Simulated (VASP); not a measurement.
# InSe: molecular dynamics

Aim: follow InSe in time and read averages from the run. The start is a cell from a database of measured crystal structures.

Calculated with VASP 6.6.1; LDA; plane waves and PAW (In, Se).

Most raw output is cut from this account.

The database entry behind the starting cell differs from later determinations by our own check (c about 1.7 % long), so it need not match the best structure at ambient conditions.

### 1. The structure

It takes space group P6_3/mmc (No. 194, hexagonal). The conventional cell has a = 4.050 Å, b = 4.050 Å, c = 16.930 Å, α = 90.00°, β = 90.00°, γ = 120.00°. In has 3 Se at 2.52 Å nearest. Nearest to Se lie 3 In at 2.52 Å. Farther neighbours and most contacts between anions are not listed.

### 2. Relax the host

First cell and atoms are relaxed at a raised cutoff, so that later runs start from this functional's own cell.

Contents of INCAR:

```
SYSTEM = InSe
PREC = Accurate
ENCUT = 350
EDIFF = 1E-06
NELM = 120
ISMEAR = 0
SIGMA = 0.1
LREAL = .FALSE.
ALGO = Normal
GGA = CA
NBANDS = 26
LORBIT = 11
LWAVE = .FALSE.
LCHARG = .FALSE.
KPAR = 4
LASPH = .TRUE.
IBRION = 2
NSW = 40
ISIF = 3
EDIFFG = -0.02
POTIM = 0.4
```

Contents of POSCAR:

```
InSe
1.0
    4.0500000000      0.0000000000      0.0000000000
   -2.0250000000      3.5074028853      0.0000000000
    0.0000000000      0.0000000000     16.9300000000
In Se
4 4
Direct
    0.6666666667      0.3333333333      0.8430000000
    0.3333333333      0.6666666667      0.3430000000
    0.6666666667      0.3333333333      0.6570000000
    0.3333333333      0.6666666667      0.1570000000
    0.6666666667      0.3333333333      0.3980000000
    0.3333333333      0.6666666667      0.8980000000
    0.6666666667      0.3333333333      0.1020000000
    0.3333333333      0.6666666667      0.6020000000
```

Contents of KPOINTS:

```
Automatic mesh
0
Gamma
5 5 2
0 0 0
```

Potentials, in the order of the species: In and Se (LDA family, release 64).

The run is started by

```bash
$ mpirun -np 4 vasp_std
```

Run time: 5.7 min. Hardware: 4 MPI ranks of Intel Xeon Platinum 8259CL at 2.50GHz (Skylake/Cascade Lake), shared host; peak memory 0.99 GiB; 17 min of CPU time.

The gap is read on the k-mesh alone, so it is an upper bound where the band edges lie off the mesh. The data set In keeps the semicore shell frozen, which is cheaper and a little less accurate. The run keeps the 24 symmetry operations of its start, so it cannot find a distortion of lower symmetry.

Relaxation path:

```csv
step,energy less that of the first step (eV),largest force (eV/Å),pressure (GPa),volume (Å³)
1,0.0000,2.8394,4.80,240.49
2,-1.1330,0.5397,-3.98,266.12
3,-1.1742,0.9363,-2.92,261.47
4,-1.5333,0.3775,-1.86,248.43
5,-1.6219,0.2998,-0.65,238.88
6,-1.7217,0.4040,0.56,232.43
7,-1.7370,0.4948,1.32,228.75
8,-1.7982,0.1589,0.12,230.63
9,-1.8004,0.0824,-0.14,231.04
10,-1.8032,0.0547,-0.13,230.41
11,-1.8037,0.0789,-0.11,230.00
12,-1.8051,0.0632,0.04,229.10
13,-1.8057,0.0884,0.28,227.82
14,-1.8064,0.0847,0.28,227.70
15,-1.8083,0.0733,0.26,227.36
16,-1.8113,0.0502,0.21,226.68
17,-1.8136,0.0148,0.14,225.32
18,-1.8141,0.0266,-0.04,225.99
19,-1.8141,0.0259,-0.04,225.98
20,-1.8144,0.0190,-0.02,226.00
```

```
conventional cell, symmetrised  before   after  change
                         a (Å)   4.050   3.986  -1.6 %
                         b (Å)   4.050   3.986  -1.6 %
                         c (Å)  16.930  16.427  -3.0 %
              volume (Å³/atom)   30.06   28.25  -6.0 %
```

The atoms that moved most (Å, as changes of fractional coordinates times the final cell):

| atom | dx | dy | dz | length |
| --- | --- | --- | --- | --- |
| Se6 | 0.000 | 0.000 | 0.219 | 0.219 |
| Se5 | 0.000 | 0.000 | 0.219 | 0.219 |
| Se8 | 0.000 | 0.000 | -0.219 | 0.219 |
| Se7 | 0.000 | 0.000 | -0.219 | 0.219 |
| In2 | 0.000 | 0.000 | -0.162 | 0.162 |
| In4 | 0.000 | 0.000 | 0.162 | 0.162 |
| In3 | 0.000 | 0.000 | 0.162 | 0.162 |
| In1 | 0.000 | 0.000 | -0.162 | 0.162 |

Final coordinates:

```cif
data_structure
_symmetry_space_group_name_H-M 'P 1'
_symmetry_Int_Tables_number 1
_cell_length_a 3.9858
_cell_length_b 3.9858
_cell_length_c 16.4272
_cell_angle_alpha 90.000
_cell_angle_beta 90.000
_cell_angle_gamma 120.000
_cell_volume 226.00
loop_
_atom_site_label
_atom_site_type_symbol
_atom_site_fract_x
_atom_site_fract_y
_atom_site_fract_z
_atom_site_occupancy
In1 In 0.66667 0.33333 0.83317 1
In2 In 0.33333 0.66667 0.33317 1
In3 In 0.66667 0.33333 0.66683 1
In4 In 0.33333 0.66667 0.16683 1
Se5 Se 0.66667 0.33333 0.41131 1
Se6 Se 0.33333 0.66667 0.91131 1
Se7 Se 0.66667 0.33333 0.08869 1
Se8 Se 0.33333 0.66667 0.58869 1
```

A gap read on the k-mesh alone can miss the band edges.

Numbers from this step:

- electronic cycles: 142
- electrons: 36
- free energy (TOTEN): -33.32 eV
- energy at zero smearing: -33.32 eV
- Fermi energy: 3.350 eV
- metallic: no
- gap on the k-mesh: 0.2769 eV
- least direct gap on the k-mesh: 0.2769 eV

The run ended after 20 ionic steps, 1.814 eV below its first step, once forces and stress met EDIFFG = -0.02.

### 3. Relax the host again, on a new basis

The volume changed by more than 5 %, so the plane waves of the start no longer fit; a second relaxation removes that error.

Edit INCAR of step 2 so:

```diff
@@ -17,3 +17,3 @@
 IBRION = 2
-NSW = 40
+NSW = 30
 ISIF = 3
```

Contents of POSCAR:

```
InSe
1.0
    3.9857651497      0.0000000000      0.0000000000
   -1.9928825749      3.4517738732      0.0000000000
    0.0000000000      0.0000000000     16.4271995765
In Se
4 4
Direct
    0.6666666667      0.3333333333      0.8331650889
    0.3333333333      0.6666666667      0.3331650889
    0.6666666667      0.3333333333      0.6668349111
    0.3333333333      0.6666666667      0.1668349111
    0.6666666667      0.3333333333      0.4113092555
    0.3333333333      0.6666666667      0.9113092555
    0.6666666667      0.3333333333      0.0886907445
    0.3333333333      0.6666666667      0.5886907445
```

Contents of KPOINTS:

```
Automatic mesh
0
Gamma
6 6 2
0 0 0
```

The run is started by

```bash
$ mpirun -np 4 vasp_std
```

The job ended after 32 s (4 MPI ranks; peak memory 0.82 GiB; 82 s of CPU time).

Little changed from the start: no atom moved by 0.005 Å and no cell edge by 0.1 %.

This step gave:

```
electronic cycles              : 12
free energy (TOTEN)            : -33.35 eV
energy at zero smearing        : -33.35 eV
Fermi energy                   : 3.348 eV
gap on the k-mesh              : 0.2777 eV
least direct gap on the k-mesh : 0.2777 eV
```

The start already met the threshold, so nothing moved.

### 4. Molecular dynamics, ensemble langevin, n steps 150

System of this step: InSe. Symmetry: P6_3/mmc, No. 194, hexagonal system. Conventional cell: a = 3.986 Å, b = 3.986 Å, c = 16.427 Å, α = 90.00°, β = 90.00°, γ = 120.00°. In has 3 Se at 2.64 Å and 1 In at 2.73 Å nearest. Nearest to Se lie 3 In at 2.64 Å. Farther neighbours and most contacts between anions are not listed.

Few k-points, a looser threshold and, at fixed cell, a modest cutoff make many steps affordable, at some cost in the accuracy of forces and more in that of pressure. The electronic smearing is set to the highest ionic temperature of the stage, and to no less than 300 K.

Contents of INCAR:

```
SYSTEM = InSe
PREC = Normal
ENCUT = 220
EDIFF = 1E-04
NELM = 120
ISMEAR = -1
SIGMA = 0.1034
LREAL = Auto
ALGO = VeryFast
GGA = CA
NBANDS = 96
LWAVE = .FALSE.
LCHARG = .FALSE.
NCORE = 4
LASPH = .TRUE.
IBRION = 0
NSW = 150
POTIM = 2
TEBEG = 1200
TEEND = 1200
ISYM = 0
ISIF = 2
NELMIN = 4
MAXMIX = 40
NBLOCK = 1
RANDOM_SEED = 751036 0 0
NWRITE = 1
MDALGO = 3
LANGEVIN_GAMMA = 10 10
```

Contents of POSCAR:

```
InSe
1.0
    7.9715302994      0.0000000000      0.0000000000
   -3.9857651498      6.9035477464      0.0000000000
    0.0000000000      0.0000000000     16.4271995765
In Se
16 16
Direct
    0.3333333334      0.1666666666      0.8331650889
    0.3333333334      0.6666666666      0.8331650889
    0.8333333334      0.1666666666      0.8331650889
    0.8333333334      0.6666666666      0.8331650889
    0.1666666667      0.3333333334      0.3331650889
    0.1666666667      0.8333333334      0.3331650889
    0.6666666666      0.3333333334      0.3331650889
    0.6666666667      0.8333333334      0.3331650889
    0.3333333334      0.1666666666      0.6668349111
    0.3333333334      0.6666666666      0.6668349111
    0.8333333334      0.1666666666      0.6668349111
    0.8333333334      0.6666666666      0.6668349111
    0.1666666667      0.3333333334      0.1668349111
    0.1666666667      0.8333333334      0.1668349111
    0.6666666666      0.3333333334      0.1668349111
    0.6666666667      0.8333333334      0.1668349111
    0.3333333334      0.1666666666      0.4113092555
    0.3333333334      0.6666666666      0.4113092555
    0.8333333334      0.1666666666      0.4113092555
    0.8333333334      0.6666666666      0.4113092555
    0.1666666667      0.3333333334      0.9113092555
    0.1666666667      0.8333333334      0.9113092555
    0.6666666666      0.3333333334      0.9113092555
    0.6666666667      0.8333333334      0.9113092555
    0.3333333334      0.1666666666      0.0886907445
    0.3333333334      0.6666666666      0.0886907445
    0.8333333334      0.1666666666      0.0886907445
    0.8333333334      0.6666666666      0.0886907445
    0.1666666667      0.3333333334      0.5886907445
    0.1666666667      0.8333333334      0.5886907445
    0.6666666666      0.3333333334      0.5886907445
    0.6666666667      0.8333333334      0.5886907445
```

Contents of KPOINTS:

```
Automatic mesh
0
Gamma
1 1 1
0 0 0
```

The run is started by

```bash
$ mpirun -np 4 vasp_gam
```

The job ended after 18 min (4 MPI ranks; peak memory 0.54 GiB).

The trajectory, sampled:

```
time (fs)  T (K)  potential (meV/atom)
      2.0   1184                   0.0
     22.0    995                  27.6
     42.0    753                  77.1
     62.0    931                  89.8
     82.0    943                  90.4
    102.0    907                  94.3
    122.0    971                 105.4
    142.0    863                 117.3
    160.0    780                 139.5
    180.0    970                 158.2
    200.0   1138                 145.7
    220.0   1115                 135.3
    240.0   1103                 151.5
    260.0    985                 147.7
    280.0    930                 129.6
    300.0   1216                 112.5
```

Mean square displacement at the end: In 0.21 Å², Se 0.46 Å².

Positions (Å) and forces (eV/Å) at 300.0 fs:

```xyz
32
Lattice="7.972 0.000 0.000 -3.986 6.904 0.000 0.000 0.000 16.427" Properties=species:S:1:pos:R:3:forces:R:3 pbc="T T T"
In    1.935    1.135   14.049   -0.455    1.777   -0.502
In    0.103    4.559   14.025    0.032   -0.906   -0.946
In    5.682    1.470   13.841    0.106    0.674   -0.110
In    4.270    5.006   13.725   -0.108    0.904   -0.625
In   -0.346    2.215    5.496    0.641   -0.169   -0.316
In   -1.956    5.487    5.572   -0.135    0.142   -0.575
In    3.988    2.111    5.044   -0.333   -0.236    0.795
In    1.450    5.632    6.025    0.767   -0.188   -1.075
In    2.355    1.056   11.392   -0.209    0.416   -1.559
In   -0.082    4.646   10.958   -1.080   -1.103    1.154
In    5.967    1.761   11.122    0.984   -0.541    0.270
In    4.055    5.221   10.866    0.042    0.531    0.290
In    0.042    1.837    2.660   -0.359    0.399    0.185
In   -1.554    5.996    2.842   -0.334   -0.172    0.295
In    4.166    2.430    2.425    0.705    0.609   -0.024
In    2.252    5.804    2.937   -1.126    0.353    1.157
Se    1.946    1.036    6.604   -0.287    0.465   -0.147
Se   -0.321    4.667    8.094   -0.523   -0.889    1.366
Se    5.727    1.201    6.905   -0.139   -0.005    0.241
Se    3.945    4.277    6.471   -0.457    0.571    0.361
Se   -0.207    1.798   15.428    0.095    0.681   -0.048
Se   -1.418    6.101   15.358   -0.181   -1.324    1.401
Se    3.694    2.989   15.083    0.095   -1.182    0.557
Se    2.009    6.047   14.756    0.446   -0.614    0.191
Se    2.233    1.317    1.277   -0.884   -0.543   -0.334
Se    0.230    4.368    1.973    0.234   -0.319   -0.590
Se    5.633    0.792    1.051    0.534   -0.128    0.047
Se    4.241    5.025    1.649    0.848   -0.448   -0.715
Se    0.571    2.241    9.206    0.009   -1.050   -0.176
Se   -2.097    6.291    8.792   -0.409    1.369    0.623
Se    3.962    2.802   10.063   -0.517   -0.252   -0.658
Se    1.584    6.156    9.984    2.006    1.193   -0.514
```

This step gave:

```yaml
electronic_cycles: 618
electrons: 144
mean_temperature_over_the_second_half: 999.8 K
mean_potential_energy_over_the_second_half: -3.685 eV/atom
```

Second half of the stage. Pair distribution g(r) against r; read off at these points:

```
r (Å)  In-In  In-Se  Se-Se
 0.04      0      0      0
 0.21      0      0      0
 0.47      0      0      0
 0.64      0      0      0
 0.90      0      0      0
 1.07      0      0      0
 1.24      0      0      0
 1.50      0      0      0
 1.67      0      0      0
 1.84      0      0      0
 2.10      0      0      0
 2.27      0  0.033      0
 2.53  0.405   3.60  0.027
 2.70   1.56   4.17  0.024
 2.87  0.753   1.53   0.23
 3.13  0.458   1.05  0.617
 3.30  0.317  0.135   1.71
 3.47   0.43   0.05   1.48
 3.73   1.75  0.335   2.59
 3.81   2.23  0.291   2.58
 3.90   1.86  0.369   2.53
 4.16   1.88  0.689   2.02
 4.33   2.00   0.87   1.64
 4.50   1.22   1.04  0.699
 4.76   1.59   1.26   0.64
 4.93   1.33   1.01  0.334
 5.10  0.949  0.929  0.312
 5.36  0.499   1.18  0.349
 5.44  0.746  0.906  0.443
 5.53  0.576   1.05  0.655
 5.79  0.356   1.76  0.809
 5.96  0.287   1.89  0.311
```

Beyond half the shortest lattice vector, 4.0 Å, g(r) counts periodic images.

From every step, with the plain mean of all displacements taken off; figures from the saved frames alone differ a little. The mean square displacement by time:

```csv
time (fs),In (Å²),Se (Å²)
10,0.0018,0.004
20,0.0067,0.0147
30,0.014,0.0299
40,0.0234,0.0462
50,0.0337,0.0595
60,0.0442,0.0709
70,0.0555,0.0846
80,0.0637,0.100
90,0.0691,0.116
100,0.0747,0.131
110,0.082,0.147
120,0.0899,0.162
130,0.0975,0.175
140,0.107,0.189
150,0.116,0.205
160,0.125,0.221
170,0.131,0.238
180,0.133,0.261
190,0.134,0.277
200,0.138,0.290
210,0.146,0.299
220,0.160,0.301
230,0.177,0.303
240,0.193,0.309
250,0.205,0.318
260,0.211,0.335
270,0.214,0.356
280,0.215,0.388
290,0.214,0.426
```

(Continued in part 2 of 2.)

[Lines on the potential files, build, host, timing and source positions are cut from VASP's logs without a mark.]

[Logs are printed without paths, hosts, clocks, repeated set-up lines and the standing remarks that a program may print on its own settings, such as how far it seeks lower states.]

[Hosts, paths, dates, database ids (printed as entryN), source tags and the programs' standing remarks are cut or masked in the printed files.]

[Runs that stopped without an error message from VASP are left out.]
